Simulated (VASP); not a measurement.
# Ca4Mg3C8O24 (a cell with a defect) in VASP: notebook, part 3 of 3

VASP 6.6.1. Earlier steps stand in the parts before.

## 5. Single point, LDA

INCAR reads:

```
SYSTEM = Ca4Mg3C8O24
ALGO = Normal
EDIFF = 1E-6
ENCUT = 520
GGA_COMPAT = .False.
ISIF = 2
ISMEAR = -1
LASPH = .True.
LCHARG = .True.
LELF = .True.
LREAL = Auto
LVHAR = .True.
LWAVE = .False.
NBANDS = 136
NELECT = 224.0
NELM = 120
PREC = Accurate
SIGMA = 0.05
```

KPOINTS reads:

```
k-points
0
Gamma
  1 1 1
  0 0 0
```

POSCAR reads:

```
Ca4Mg3C8O24
1.0
   -4.8069000000     -2.7752650000      5.3340000000
    4.8069000000     -2.7752650000      5.3340000000
    0.0000000000      5.5505300000      5.3340000000
Ca Mg C O
4 3 8 24
Direct
    0.0339501753      0.0385685364     -0.0056645685
    0.5107785830      0.4768065844     -0.0148255123
    0.5253404528     -0.0266161096      0.5084185140
    0.0031154019      0.5226810263      0.4790217195
    0.4844466820      0.4978440899      0.4888753324
    0.0169211937      0.0131973800      0.4938784267
    0.0039183314      0.5004545606     -0.0004921271
    0.2658529282      0.2405767627      0.2524941936
    0.7658684854      0.7383455496      0.7789693171
    0.7167714206      0.7511594878      0.2518853646
    0.2333319417      0.2486224616      0.7462983151
    0.7461649504      0.2604048972      0.7215703848
    0.2545743173      0.7541062402      0.2353389401
    0.2174654298      0.7705869843      0.7563795319
    0.7372982330      0.2360604290      0.2785910943
    0.5959197005      0.3897161182      0.6982037013
    0.7045714330      0.6352128027      0.4131778941
    0.3452054240      0.7439239328      0.6268811419
    0.3834084461      0.6092504648      0.2712518503
    0.2668951924      0.3795665606      0.5926646062
    0.5873559158      0.2535441036      0.3809222529
    0.0855123065      0.8964507492      0.7338412187
    0.2463405878      0.1232050951      0.4107692778
    0.8903362672      0.2396466335      0.5968262481
    0.8401712281      0.0913310192      0.3154231370
    0.7684687948      0.8778948282      0.6470184542
    0.1319553077      0.7804813848      0.3648036525
    0.1209268753      0.3721282733      0.2388346152
    0.2056851890      0.6472379569      0.9134060629
    0.8676385349      0.7017728002      0.1356505322
    0.9106800042      0.6116099175      0.7521007795
    0.7900567635      0.3603619498      0.1373953100
    0.1118274277      0.2887189794      0.8661015119
    0.5961359324      0.8824743210      0.2241831474
    0.7561308254      0.1719081455      0.8770791393
    0.4019570367      0.2209880130      0.1520643242
    0.3303419805      0.0870250819      0.7575860684
    0.2804128384      0.8556276338      0.0829134085
    0.6377434789      0.7339385318      0.9044147272
```

Potentials or basis: VASP PAW LDA potentials, release 64 (Ca_sv, Mg, C, O).

Launch:

```
$ cat potpaw_LDA.64/Ca_sv/POTCAR potpaw_LDA.64/Mg/POTCAR potpaw_LDA.64/C/POTCAR potpaw_LDA.64/O/POTCAR > POTCAR
$ mpirun -np 1 vasp_gam > vasp.out
```

OUTCAR:

```text
SYSTEM = Ca4Mg3C8O24
   EDIFF = 1E-6
   ENCUT = 520
   ISIF = 2
   ISMEAR = -1
   LASPH = .True.
   LREAL = Auto
   NELECT = 224.0
   NELM = 120
   PREC = Accurate

 ion  position               nearest neighbor table
   1  0.034  0.039  0.994-  33 2.11  38 2.24  22 2.41  35 2.43
   2  0.511  0.477  0.985-  39 2.30  36 2.32  16 2.36  29 2.54  19 2.54  32 2.57
   3  0.525  0.973  0.508-  26 2.26  21 2.27  34 2.36  37 2.36  18 2.38  23 2.40
   4  0.003  0.523  0.479-  31 2.27  28 2.31  27 2.33  20 2.34  17 2.39  24 2.44
   5  0.484  0.498  0.489-  16 1.93  19 1.95  20 2.01  17 2.10  21 2.14  18 2.31
   6  0.017  0.013  0.494-  22 2.00  24 2.03  23 2.04  25 2.05  27 2.16  26 2.34
   7  0.004  0.500  1.000-  30 2.03  29 2.03  33 2.04  31 2.12  32 2.12  28 2.17   9 2.85
   8  0.266  0.241  0.252-  36 1.16  28 1.34  23 1.35
   9  0.766  0.738  0.779-  39 1.22  26 1.31  31 1.32   7 2.85
  10  0.717  0.751  0.252-  34 1.23  30 1.34  17 1.36
  11  0.233  0.249  0.746-  33 1.20  37 1.30  20 1.39
  12  0.746  0.260  0.722-  35 1.25  24 1.30  16 1.37
  13  0.255  0.754  0.235-  27 1.23  38 1.26  19 1.34
  14  0.217  0.771  0.756-  22 1.25  18 1.25  29 1.36
  15  0.737  0.236  0.279-  25 1.23  21 1.24  32 1.33
  16  0.596  0.390  0.698-  12 1.37   5 1.93   2 2.36
  17  0.705  0.635  0.413-  10 1.36   5 2.10   4 2.39
  18  0.345  0.744  0.627-  14 1.25   5 2.31   3 2.38
  19  0.383  0.609  0.271-  13 1.34   5 1.95   2 2.54
  20  0.267  0.380  0.593-  11 1.39   5 2.01   4 2.34
  21  0.587  0.254  0.381-  15 1.24   5 2.14   3 2.27
  22  0.086  0.896  0.734-  14 1.25   6 2.00   1 2.41
  23  0.246  0.123  0.411-   8 1.35   6 2.04   3 2.40
  24  0.890  0.240  0.597-  12 1.30   6 2.03   4 2.44
  25  0.840  0.091  0.315-  15 1.23   6 2.05
  26  0.768  0.878  0.647-   9 1.31   3 2.26   6 2.34
  27  0.132  0.780  0.365-  13 1.23   6 2.16   4 2.33
  28  0.121  0.372  0.239-   8 1.34   7 2.17   4 2.31
  29  0.206  0.647  0.913-  14 1.36   7 2.03   2 2.54
  30  0.868  0.702  0.136-  10 1.34   7 2.03
  31  0.911  0.612  0.752-   9 1.32   7 2.12   4 2.27
  32  0.790  0.360  0.137-  15 1.33   7 2.12   2 2.57
  33  0.112  0.289  0.866-  11 1.20   7 2.04   1 2.11
  34  0.596  0.882  0.224-  10 1.23   3 2.36
  35  0.756  0.172  0.877-  12 1.25   1 2.43
  36  0.402  0.221  0.152-   8 1.16   2 2.32
  37  0.330  0.087  0.758-  11 1.30   3 2.36
  38  0.280  0.856  0.083-  13 1.26   1 2.24
  39  0.638  0.734  0.904-   9 1.22   2 2.30

  LATTYP: Found a trigonal (rhomboedric) cell.
 ALAT       =     7.6980477675
 COS(alpha) =     0.2201717439

  Lattice vectors:

 A1 = (  -4.8069000000,  -2.7752650000,   5.3340000000)
 A2 = (   4.8069000000,  -2.7752650000,   5.3340000000)
 A3 = (   0.0000000000,   5.5505300000,   5.3340000000)

Analysis of symmetry for initial positions (statically):
=====================================================================
 Subroutine PRICEL returns:
 Original cell was already a primitive cell.

 Routine SETGRP: Setting up the symmetry group for a
 trigonal (rhombohedral) supercell.

 Subroutine GETGRP returns: Found  1 space group operations
 (whereof  1 operations were pure point group operations)
 out of a pool of 12 trial point group operations.

The static configuration has the point symmetry C_1 .

Analysis of symmetry for dynamics (positions and initial velocities):
=====================================================================
 Subroutine PRICEL returns:
 Original cell was already a primitive cell.

[... 138 lines left out ...]
  0.000000  0.000000  0.000000      1.000000
   k-points           NKPTS =      1   k-points in BZ     NKDIM =      1   number of bands    NBANDS=    136
   number of dos      NEDOS =    301   number of ions     NIONS =     39
   total plane-waves  NPLWV = 216000
   dimension x,y,z NGX =    60 NGY =   60 NGZ =   60
   dimension x,y,z NGXF=   120 NGYF=  120 NGZF=  120
   ions per type =               4   3   8  24
   NGX,Y,Z   is equivalent  to a cutoff of  12.96, 12.96, 12.96 a.u.
   NGXF,Y,Z  is equivalent  to a cutoff of  25.92, 25.92, 25.92 a.u.
 SYSTEM =  Ca4Mg3C8O24
   PREC   = accura    normal or accurate (medium, high low for compatibility)
   ISTART =      0    job   : 0-new  1-cont  2-samecut
   ICHARG =      2    charge: 1-file 2-atom 10-const
   ISPIN  =      1    spin polarized calculation?
   LNONCOLLINEAR =      F non collinear calculations
   LSORBIT =      F    spin-orbit coupling
   LASPH  =      T    aspherical Exc in radial PAW
   ENCUT  =  520.0 eV  38.22 Ry    6.18 a.u.  14.31 14.31 14.31*2*pi/ulx,y,z
   NELM   =    120;   NELMIN=  2; NELMDL= -5     # of ELM steps
   EDIFF  = 0.1E-05   stopping-criterion for ELM
   LREAL  =      T    real-space projection
   EDIFFG = 0.1E-04   stopping-criterion for IOM
   NSW    =      0    number of steps for IOM
   IBRION =     -1    ionic relax: 0-MD 1-quasi-New 2-CG
   NFREE  =      0    steps in history (QN), initial steepest desc. (CG)
   ISIF   =      2    stress and relaxation
   ISYM   =      2    0-nonsym 1-usesym 2-fastsym
   POTIM  = 0.5000    time-step for ionic-motion
   TEBEG  =    0.0;   TEEND  =   0.0 temperature during run
   PSTRESS=    0.0 pullay stress
   NELECT =     224.0000    total number of electrons
   NUPDOWN=      -1.0000    fix difference up-down
   EMIN   =  10.00;   EMAX   =-10.00  energy-range for DOS
   EFERMI =   0.00;   METHOD = LEGACY
   ISMEAR =    -1;   SIGMA  =   0.05  broadening in eV -4-tet -1-fermi 0-gaus
   EFERMI_NEDOS =   21; number of points for ismear=-14 and -15
   IALGO  =     38    algorithm
   IMIX   =      4    mixing-type and parameters
     AMIX     =   0.40;   BMIX     =  1.00
     AMIX_MAG =   1.60;   BMIX_MAG =  1.00
  volume/ion in A,a.u.               =      10.95        73.88
  Fermi-wavevector in a.u.,A,eV,Ry     =   1.320382  2.495160 23.720511  1.743408
  Thomas-Fermi vector in A             =   2.450212
   LORBIT       =      0    0 simple, 1 ext, 2 COOP (PROOUT), +10 PAW based schemes
   GGA     = CA    functional components
   LHFCALC =     F    Hartree Fock is set to
   AEXX    =    0.0000 exact exchange contribution
   IVDW    =     0    specifies the selected vdW correction
   LEPSILON=     F    determine dielectric tensor
   LRPA    =     F    only Hartree local field effects (RPA)
 non-spin polarized calculation
  energy-cutoff  :      520.00
  volume of cell :      426.95
 maximum number of plane-waves:      5722
 NGX is ok and might be reduce to    60
   NGX = 29   NGY = 29   NGZ = 29

 number of electron     224.0000029 magnetization

 Free energy of the ion-electron system (eV)
  ---------------------------------------------------
  ext. energy  EPLUGINS =         0.00000000
  ---------------------------------------------------
  free energy    TOTEN  =      -305.29517645 eV

  energy without entropy =     -305.29517645  energy(sigma->0) =     -305.29517645

 E-fermi :   2.6833     XC(G=0): -10.5916

 val. band max:        1.4217796618   @ k =   0.0000   0.0000   0.0000
 cond. band min:       6.1667382004   @ k =   0.0000   0.0000   0.0000
 fundamental gap:      4.7449585386
 Fermi energy:         2.6832756027

 k-point     1 :       0.0000    0.0000    0.0000
  band No.  band energies     occupation
      1     -36.8753      2.00000
      2     -36.8225      2.00000
      3     -36.3345      2.00000
      4     -36.0313      2.00000
      5     -21.5869      2.00000
      6     -21.3879      2.00000
[... 116 lines left out ...]
    123       7.5571      0.00000
    124       7.6243      0.00000
 [bands above 124 left out]

------------------------ aborting loop because EDIFF is reached ----------------------------------------

  FORCE on cell =-STRESS in cart. coord.  units (eV):
  Direction    XX          YY          ZZ          XY          YZ          ZX
  --------------------------------------------------------------------------------------
  -------------------------------------------------------------------------------------
  Total       12.7695192     17.0223390      8.5440805      9.6087489      0.6132767      0.6889748
  in kB       47.9193942     63.8786913     32.0628486     36.0581648      2.3014061      2.5854738
  external PRESSURE =      47.9536447 kB  Pullay stress =       0.0000000 kB

 VOLUME and BASIS-vectors are now :
 -----------------------------------------------------------------------------
  energy-cutoff  :      520.00
  volume of cell :      426.95
      direct lattice vectors                 reciprocal lattice vectors
    -4.806900000 -2.775265000  5.334000000    -0.104017142 -0.060054325  0.062492188
     4.806900000 -2.775265000  5.334000000     0.104017142 -0.060054325  0.062492188
     0.000000000  5.550530000  5.334000000     0.000000000  0.120108650  0.062492188

 POSITION                                       TOTAL-FORCE (eV/Angst)
 -----------------------------------------------------------------------------------
      0.02220      5.31783      5.69060        -0.347576      1.526593     -1.612380
     -0.16330      2.72743     10.52270         0.302707      0.226799      0.444099
      2.15370     -1.33736     10.70610         0.234163      0.336432     -0.597759
      2.49750      1.19960      5.35970        -0.026528     -0.082380     -0.487233
      0.06440     -0.01260      7.84720         0.289862     -0.088760      0.001293
     -0.01790      2.65770      2.79500        -0.014096      0.435411     -0.133994
[... 31 lines left out ...]
      2.76500     -2.69260      6.50190         0.871244      1.027321      0.148043
      0.46240      1.21320     12.14070         0.011309      2.062178     -0.883516
 -----------------------------------------------------------------------------------
    total drift:                                0.009453     -0.000347      0.016899

  FREE ENERGIE OF THE ION-ELECTRON SYSTEM (eV)
  ---------------------------------------------------
  free  energy   TOTEN  =      -305.2951764495 eV

  energy  without entropy=     -305.2951764495  energy(sigma->0) =     -305.29517645
```

It took 3 min on 1 thread of AMD EPYC 7R13, shared host; peak memory 0.35 GiB.

What came out:

| Item | Value |
| --- | --- |
| Free energy | -305.2952 eV |
| Largest force | 8.838 eV/Å |

Forces in eV/Å, atoms in the order of the input:
```
Ca  -0.348  1.527 -1.612
Ca   0.303  0.227  0.444
Ca   0.234  0.336 -0.598
Ca  -0.027 -0.082 -0.487
Mg   0.290 -0.089  0.001
Mg  -0.014  0.435 -0.134
Mg   0.543  0.451  0.473
C    4.258  7.744 -0.110
C   -0.440 -3.734  0.042
C   -3.383  0.108 -0.609
C   -4.610 -7.395 -0.804
C    0.850 -0.081  0.778
C   -4.147 -2.934  1.278
C   -1.861  2.909 -1.485
C    1.356 -3.206  0.944
O   -2.778  0.336  0.729
O    0.702 -0.668 -0.144
O   -1.536 -0.935  0.580
O    0.543 -0.736 -1.196
O   -0.622  3.065  0.101
O    2.747  0.476  0.698
O    1.525  0.481  0.688
O    0.371 -0.580 -1.150
O    1.435 -0.435 -0.546
O   -4.643 -0.520 -0.202
O    0.271 -0.530  0.190
O    3.513  2.871  0.198
O   -0.769 -1.148 -0.499
O   -0.036 -2.267 -0.461
O    1.638  0.641  0.884
O   -0.046  1.945  0.191
O    0.167  1.635 -0.801
O    4.068  3.760  1.765
O    0.425 -0.288  0.638
O    0.375  0.837  0.209
O   -3.284 -6.634  0.271
O    2.046 -0.611  0.469
O    0.871  1.027  0.148
O    0.011  2.062 -0.884
```

Levels at points of the mesh, in eV from the Fermi level:
| k point | band 109 | band 110 | band 111 | band 112 | band 113 | band 114 | band 115 | band 116 |
| --- | --- | --- | --- | --- | --- | --- | --- | --- |
| (0.00, 0.00, 0.00) | -1.54 | -1.52 | -1.31 | -1.26 | 3.48 | 3.56 | 3.64 | 3.81 |

Caveat: the k points lie up to 0.85 Å⁻¹ apart, too coarse for converged energies, forces and pressures; the cell carries a net charge on a neutralising background, which shifts energy and pressure; the cell is charged against a uniform background, so pressure and absolute levels hang on convention; the atoms stand as in a frame of molecular dynamics.
